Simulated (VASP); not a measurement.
**FeGe with PBEsol + U: from relaxation to properties**

What structure and properties does PBEsol + U give FeGe, and how near are they to the measured ones? The steps: magnetic order: ferromagnetic, magnetic order: antiferromagnetic within the cell, magnetic order: antiferromagnetic, q = (0, 0, 1/2), magnetic order: antiferromagnetic, q = (1/2, 1/2, 1/2), magnetic order: antiferromagnetic, q = (1/2, 1/2, 0), the orders side by side, full relaxation (PBEsol + U), second relaxation, density, ELF and potential (PBEsol + U), bands along the symmetry lines (PBEsol + U), density of states (PBEsol + U) and zone-centre phonons (PBEsol + U). The start is a computed cell from the Materials Project.

Program: VASP 6.6.1. Level of theory: PBEsol, DFT+U (Fe d 4 eV), spin-polarised from a ferromagnetic start; plane waves and PAW (Fe, Ge_d), in the first sound run; inputs show where later runs differ. Results are calculated unless marked as measured.

**Measured values to reproduce.**

“Discovery of a long-ranged charge order with 1/4 Ge1-dimerization in an antiferromagnetic Kagome metal” (2024, pmc:11269715) reports for FeGe, hexagonal B35 (CoSn-type) kagome, undistorted 1x1x1, by single-crystal X-ray diffraction (CVT-grown crystal annealed at 320 C for 48 h and quenched, 300 K): lattice constant a (a = b of the 1x1x1 cell) 4.995 Å; lattice constant c (c of the 1x1x1 cell) 4.053 Å.

### 1. The starting structure

It takes space group P6/mmm (No. 191, hexagonal). The conventional cell has a = 4.998 Å, b = 4.998 Å, c = 4.116 Å, α = 90.00°, β = 90.00°, γ = 120.00°. Fe has 4 Fe at 2.50 Å and 6 Ge at 2.50 to 2.51 Å nearest. Nearest to Ge lie 6 Fe at 2.50 Å. Nearest to Ge lie 6 Fe at 2.51 Å. Farther neighbours are not listed.

### 2. Magnetic order: ferromagnetic

The properties of a magnet depend on its order, so a few collinear patterns are compared first on the cell as listed, beginning with all moments parallel. PBEsol restores the gradient expansion of exchange and is tuned for the cells of solids. A Hubbard U penalises fractional filling of the localised shell, which semilocal functionals favour.

Contents of INCAR:

```
SYSTEM = FeGe
PREC = Accurate
ENCUT = 410
EDIFF = 1E-06
NELM = 100
ISMEAR = 0
SIGMA = 0.05
LREAL = .FALSE.
ALGO = Normal
GGA = PS
NBANDS = 49
ISPIN = 2
MAGMOM = 3 3 3 0 0 0
LDAU = .TRUE.
LDAUTYPE = 2
LDAUL = 2 -1
LDAUU = 4 0
LDAUJ = 0 0
LDAUPRINT = 1
LASPH = .TRUE.
LMAXMIX = 4
LORBIT = 11
LWAVE = .FALSE.
LCHARG = .FALSE.
KPAR = 8
ISIF = 2
```

Contents of POSCAR:

```
FeGe
1.0
    4.9976023358      0.0000000000      0.0000000000
   -2.4988011679      4.3280505808      0.0000000000
    0.0000000000      0.0000000000      4.1157613500
Fe Ge
3 3
Direct
    0.5000000000      0.0000000000      0.0000000000
    0.5000000000      0.5000000000      0.0000000000
    0.0000000000      0.5000000000      0.0000000000
    0.0000000000      0.0000000000      0.0000000000
    0.3333333300      0.6666666700      0.5000000000
    0.6666666700      0.3333333300      0.5000000000
```

Contents of KPOINTS:

```
Automatic mesh
0
Gamma
5 5 6
0 0 0
```

Potentials, in the order of the species: Fe and Ge_d (PBE family, release 64).

Run with:

```bash
$ mpirun -np 8 vasp_std
```

What it wrote:

```text
[banner, memory and clock lines left out]
running    8 mpi-ranks, on    1 nodes
 distrk:  each k-point on    1 cores,    8 groups
 distr:  one band on    1 cores,    1 groups

 POSCAR found type information on POSCAR FeGe
 POSCAR found :  2 types and       6 ions
|                                                                             |
|           W    W    AA    RRRRR   N    N  II  N    N   GGGG   !!!           |
|           W    W   A  A   R    R  NN   N  II  NN   N  G    G  !!!           |
|           W    W  A    A  R    R  N N  N  II  N N  N  G       !!!           |
|           W WW W  AAAAAA  RRRRR   N  N N  II  N  N N  G  GGG   !            |
|           WW  WW  A    A  R   R   N   NN  II  N   NN  G    G                |
|           W    W  A    A  R    R  N    N  II  N    N   GGGG   !!!           |
|                                                                             |
|     For optimal performance we recommend to set                             |
|       NCORE = 2 up to number-of-cores-per-socket                            |
|     NCORE specifies how many cores store one orbital (NPAR=cpu/NCORE).      |
|     This setting can greatly improve the performance of VASP for DFT.       |
|     The default, NCORE=1 might be grossly inefficient on modern             |
|     multi-core architectures or massively parallel machines. Do your        |
|     Unfortunately you need to use the default for GW and RPA                |
|     calculations (for HF NCORE is supported but not extensively tested      |
|     yet).                                                                   |
|                                                                             |

|                                                                             |
|               ----> ADVICE to this user running VASP <----                  |
|                                                                             |
|     You enforced a specific xc type in the INCAR file but a different       |
|     [... a line on the potential file left out ...]
|     I HOPE YOU KNOW WHAT YOU ARE DOING!                                     |
|                                                                             |

 LDA part: xc-table for (Slater+PW92), standard interpolation
 POSCAR, INCAR and KPOINTS ok, starting setup
 FFT: planning ... GRIDC
 FFT: planning ... GRID_SOFT
 FFT: planning ... GRID
 WAVECAR not read
 entering main loop
       N       E                     dE             d eps       ncg     rms          rms(c)
DAV:   1     0.621513965522E+03    0.62151E+03   -0.24062E+04  4785   0.297E+03
DAV:   2     0.864238203037E+02   -0.53509E+03   -0.49951E+03  3920   0.712E+02
DAV:   3    -0.279911114723E+02   -0.11441E+03   -0.11038E+03  4010   0.200E+02
DAV:   4    -0.350854261740E+02   -0.70943E+01   -0.70535E+01  4546   0.604E+01
DAV:   5    -0.352208718399E+02   -0.13545E+00   -0.13540E+00  4396   0.901E+00    0.237E+01
DAV:   6    -0.358167286968E+02   -0.59586E+00   -0.33241E+01  4559   0.592E+01    0.199E+01
DAV:   7    -0.326024303840E+02    0.32143E+01   -0.95238E+00  4448   0.392E+01    0.835E+00
DAV:   8    -0.327130019509E+02   -0.11057E+00   -0.99587E-01  4834   0.532E+00    0.504E+00
DAV:   9    -0.327622597547E+02   -0.49258E-01   -0.29203E-01  4938   0.482E+00    0.191E+00
DAV:  10    -0.327789316353E+02   -0.16672E-01   -0.63389E-02  4796   0.265E+00    0.109E+00
DAV:  11    -0.328024937056E+02   -0.23562E-01   -0.54897E-02  5318   0.155E+00    0.433E-01
DAV:  12    -0.328089047726E+02   -0.64111E-02   -0.14923E-02  4777   0.656E-01    0.192E-01
DAV:  13    -0.328101690008E+02   -0.12642E-02   -0.19493E-03  4492   0.276E-01    0.111E-01
DAV:  14    -0.328106997869E+02   -0.53079E-03   -0.11061E-03  5039   0.199E-01    0.434E-02
DAV:  15    -0.328107858401E+02   -0.86053E-04   -0.29582E-04  4516   0.967E-02    0.237E-02
DAV:  16    -0.328108005762E+02   -0.14736E-04   -0.37547E-05  4187   0.363E-02    0.153E-02
DAV:  17    -0.328108051619E+02   -0.45857E-05   -0.67184E-06  3645   0.168E-02    0.752E-03
DAV:  18    -0.328108065028E+02   -0.13409E-05   -0.22331E-06  2854   0.990E-03    0.247E-03
DAV:  19    -0.328108068878E+02   -0.38507E-06   -0.63180E-07  2387   0.460E-03
   1 F= -.32810807E+02 E0= -.32809669E+02  d E =-.227629E-02  mag=     8.2170
```

It took 24 s on 8 MPI ranks of AMD EPYC 9R45, shared host; peak memory 2.1 GiB; 2.6 min of CPU time.

The logs omit lines about the potential files and the build; timing stands in the text.

(Continued in part 2 of 12.)

[Lines on the potential files, build, host, timing and source positions are cut from VASP's logs without a mark.]

[Logs are printed without paths, hosts, clocks, repeated set-up lines and the standing remarks that a program may print on its own settings, such as how far it seeks lower states.]

[Hosts, paths, dates, database ids (printed as entryN), source tags and the programs' standing remarks are cut or masked in the printed files.]

[A measured line is paired with the nearest computed mode of its activity, which favours agreement.]

[In band tables of VASP the shares of atoms and orbitals are scaled to a sum of 1 inside the atoms' spheres.]
